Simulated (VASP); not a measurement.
# ZnPt (Pmmm) in VASP: notebook, part 2 of 2

VASP 6.6.1. The steps go on from the part before.

### 3 Single point, PBEsol (strain +0.1000 x Voigt [1, 0, 0, 0, 0, 0])

Contents of INCAR:

```
PREC     = Accurate       # precision mode
ENCUT    = 520            # plane-wave cutoff, eV
EDIFF    = 1E-6           # SCF threshold, eV
ISMEAR   = 0              # smearing method
SIGMA    = 0.15           # smearing width, eV
LREAL    = F              # projectors in reciprocal space
LASPH    = T              # aspherical terms in the spheres
NELM     = 60             # most SCF steps
ALGO     = Fast           # electronic algorithm
ISIF     = 2              # what is computed and relaxed
LWAVE    = F              # write WAVECAR
LCHARG   = F              # write CHGCAR
GGA      = PS             # functional
NBANDS   = 18             # bands
```

Contents of KPOINTS:

```
regular mesh
0
Gamma
  16 16 14
```

Contents of POSCAR:

```
ZnPt
1.0
    3.1504000000      0.0000000000      0.0000000000
    0.0000000000      2.8640000000      0.0000000000
    0.0000000000      0.0000000000      3.5100000000
Zn Pt
1 1
Direct
    0.5000000000      0.5000000000      0.5000000000
    0.0000000000      0.0000000000      0.0000000000
```

Potentials or basis: VASP PAW PBE potentials, release 64 (Zn, Pt).

On the command line:

```sh
$ cat potpaw_PBE.64/Zn/POTCAR potpaw_PBE.64/Pt/POTCAR > POTCAR
$ mpirun -np 1 vasp_std > vasp.out
```

OUTCAR:

```text
PREC = Accurate
   ENCUT = 520
   EDIFF = 1E-6
   ISMEAR = 0
   LREAL = F
   LASPH = T
   NELM = 60
   ISIF = 2
   GGA = PS

 ion  position               nearest neighbor table
   1  0.500  0.500  0.500-   2 2.76   2 2.76   2 2.76   2 2.76   2 2.76   2 2.76   2 2.76   2 2.76

   2  0.000  0.000  0.000-   1 2.76   1 2.76   1 2.76   1 2.76   1 2.76   1 2.76   1 2.76   1 2.76

  LATTYP: Found a simple orthorhombic cell.
 ALAT       =     2.8640000000
 B/A-ratio  =     1.1000000000
[... 698 lines left out ...]

  FORCE on cell =-STRESS in cart. coord.  units (eV):
  Direction    XX          YY          ZZ          XY          YZ          ZX
  --------------------------------------------------------------------------------------
  -------------------------------------------------------------------------------------
  Total       -4.4528715     -2.5717227     -3.3013681     -0.0000000      0.0000000      0.0000000
  in kB     -225.2708088   -130.1034727   -167.0162415     -0.0000000      0.0000000      0.0000000
  external PRESSURE =    -174.1301743 kB  Pullay stress =       0.0000000 kB

 VOLUME and BASIS-vectors are now :
 -----------------------------------------------------------------------------
  energy-cutoff  :      520.00
  volume of cell :       31.67
      direct lattice vectors                 reciprocal lattice vectors
     3.150400000  0.000000000  0.000000000     0.317420010  0.000000000  0.000000000
     0.000000000  2.864000000  0.000000000     0.000000000  0.349162011  0.000000000
     0.000000000  0.000000000  3.510000000     0.000000000  0.000000000  0.284900285

 POSITION                                       TOTAL-FORCE (eV/Angst)
 -----------------------------------------------------------------------------------
      1.57520      1.43200      1.75500         0.000000      0.000000      0.000000
      0.00000      0.00000      0.00000         0.000000      0.000000      0.000000
 -----------------------------------------------------------------------------------
    total drift:                                0.000000      0.000000     -0.000000

  FREE ENERGIE OF THE ION-ELECTRON SYSTEM (eV)
  ---------------------------------------------------
  free  energy   TOTEN  =        -9.3777136711 eV

  energy  without entropy=       -9.3704900845  energy(sigma->0) =       -9.37410188
```

stdout:

```text
POSCAR found type information on POSCAR ZnPt
 POSCAR found :  2 types and       2 ions
 scaLAPACK will be used
 -----------------------------------------------------------------------------
|                                                                             |
|                                                                             |
|     You enforced a specific xc type in the INCAR file but a different       |
|     I HOPE YOU KNOW WHAT YOU ARE DOING!                                     |
|                                                                             |
 -----------------------------------------------------------------------------

 LDA part: xc-table for (Slater+PW92), standard interpolation
 POSCAR, INCAR and KPOINTS ok, starting setup
 FFT: planning ... GRIDC
 FFT: planning ... GRID_SOFT
 FFT: planning ... GRID
 WAVECAR not read
 entering main loop
WARNING in EDDRMM: call to ZHEGV failed, returncode =   8  4     17
WARNING in EDDRMM: call to ZHEGV failed, returncode =   6  3     17
```

Wall time 2 min (1 thread of Intel Xeon 6975P-C (Granite Rapids), shared host); peak memory 0.47 GiB.

What came out:

| Quantity | Value |
| --- | --- |
| Free energy | -9.3777 eV |
| Pressure | -17.4 GPa |
| Band gap on the k mesh | zero (bands 11 and 12 overlap by 3.96 eV) |

Stress tensor (GPa, compression positive):
```
-22.53   0.00   0.00
  0.00 -13.01   0.00
  0.00   0.00 -16.70
```

Levels at points of the mesh, in eV from the Fermi level:
| k point | band 9 | band 10 | band 11 | band 12 | band 13 | band 14 |
| --- | --- | --- | --- | --- | --- | --- |
| (0.00, 0.00, 0.00) | -1.59 | -1.16 | -0.95 | 3.19 | 6.02 | 8.42 |
| (0.50, 0.00, 0.00) | -3.46 | -1.92 | -1.22 | -0.02 | 8.98 | 9.45 |
| (0.00, 0.50, 0.00) | -3.39 | -2.87 | -1.64 | 1.49 | 9.75 | 10.23 |
| (0.50, 0.50, 0.00) | -2.08 | -0.50 | -0.17 | -0.13 | 4.21 | 4.67 |
| (0.00, 0.00, 0.50) | -2.64 | -1.82 | -1.34 | -1.01 | 11.02 | 11.48 |
| (0.50, 0.00, 0.50) | -1.52 | -1.36 | -1.32 | -1.13 | 1.70 | 3.43 |
| (0.00, 0.50, 0.50) | -1.68 | -1.17 | -0.83 | -0.58 | 3.41 | 4.06 |
| (0.50, 0.50, 0.50) | -1.02 | -0.11 | 2.32 | 4.79 | 4.97 | 5.24 |

Caveat: the cell differs from its parent crystal (strain +0.1000 x Voigt [1, 0, 0, 0, 0, 0]); the stress differs along the axes, from -23 to -13 GPa; the PAW data sets were made with another functional, which shifts forces and pressure a little; spin-orbit coupling is left out, which moves the levels of the heavy elements.

### 4 Single point, PBEsol (strain -0.1000 x Voigt [1, 0, 0, 0, 0, 0])

Contents of INCAR:

```
SYSTEM = ZnPt
PREC = Accurate
ENCUT = 520
EDIFF = 1E-6
ISMEAR = 0
SIGMA = 0.15
LREAL = .False.
LASPH = .True.
NELM = 80
ALGO = Fast
ISIF = 2
LWAVE = .False.
LCHARG = .True.
GGA = PS
LELF = .True.
LVHAR = .True.
NBANDS = 18
```

Contents of KPOINTS:

```
Automatic mesh
0
Gamma
  16 16 14
  0 0 0
```

Edit POSCAR of step 3 so:

```diff
@@ -2,3 +2,3 @@
 1.0
-    3.1504000000      0.0000000000      0.0000000000
+    2.5776000000      0.0000000000      0.0000000000
     0.0000000000      2.8640000000      0.0000000000
```

On the command line:

```sh
$ cat potpaw_PBE.64/Zn/POTCAR potpaw_PBE.64/Pt/POTCAR > POTCAR
$ mpirun -np 1 vasp_std > vasp.out
```

Run time: 6.6 min. Hardware: 1 thread of Oxide Virtual Turin-like, shared host; peak memory 0.37 GiB.

It converged, with:

```
Free energy            : -9.3786 eV
Pressure               : 22.7 GPa
Band gap on the k mesh : zero (bands 11 and 12 overlap by 5.70 eV)
```

Stress tensor (GPa, compression positive):
```
46.09  0.00  0.00
 0.00  7.02  0.00
 0.00  0.00 14.92
```

Levels at points of the mesh, in eV from the Fermi level:
```csv
k point,band 8,band 9,band 10,band 11,band 12,band 13,band 14,band 15
"(0.00, 0.00, 0.00)",-4.40,-1.86,-1.13,-0.63,1.52,7.40,8.97,11.65
"(0.50, 0.00, 0.00)",-4.49,-3.66,-3.47,-1.95,2.96,9.36,10.13,12.44
"(0.00, 0.50, 0.00)",-5.11,-4.81,-2.06,-1.23,0.72,8.34,9.14,11.59
"(0.50, 0.50, 0.00)",-2.59,-2.58,-0.67,-0.09,0.57,6.63,6.78,8.98
"(0.00, 0.00, 0.50)",-5.96,-3.11,-2.60,-1.83,-0.70,12.20,13.35,13.41
"(0.50, 0.00, 0.50)",-2.91,-2.16,-1.77,-1.18,-1.04,5.05,5.39,13.54
"(0.00, 0.50, 0.50)",-2.74,-2.19,-1.62,-1.62,-1.19,2.65,4.22,16.84
"(0.50, 0.50, 0.50)",-5.51,-1.52,0.61,3.37,5.58,5.64,5.91,6.63
```

Caveat: the cell differs from its parent crystal (strain -0.1000 x Voigt [1, 0, 0, 0, 0, 0]); the stress differs along the axes, from 7 to 46 GPa; the PAW data sets were made with another functional, which shifts forces and pressure a little; spin-orbit coupling is left out, which moves the levels of the heavy elements.

### 5 Summary

```csv
cell,gap on the mesh (eV),pressure (GPa)
"a = 3.115, b = 2.864, c = 3.510 Å, 2 atoms",none,-16.4
"a = 3.150, b = 2.864, c = 3.510 Å, 2 atoms",none,-17.4
"a = 2.578, b = 2.864, c = 3.510 Å, 2 atoms",none,22.7
```

Alike in all rows: task single point; level PBEsol; potentials or basis VASP PAW PBE potentials, release 64 (Zn, Pt); no spin polarisation; k mesh 16 × 16 × 14; cutoff (eV) 520; smearing gaussian 0.15 eV.

Caveats: the PAW data sets were made with another functional, which shifts forces and pressure a little; spin-orbit coupling is left out, which moves the levels of the heavy elements; the stress differs along the axes, from -22 to -12 GPa (at least some runs); the stress differs along the axes, from -23 to -13 GPa (at least some runs); the stress differs along the axes, from 7 to 46 GPa (at least some runs).

Absolute energies hang on the potentials; compare differences alone.
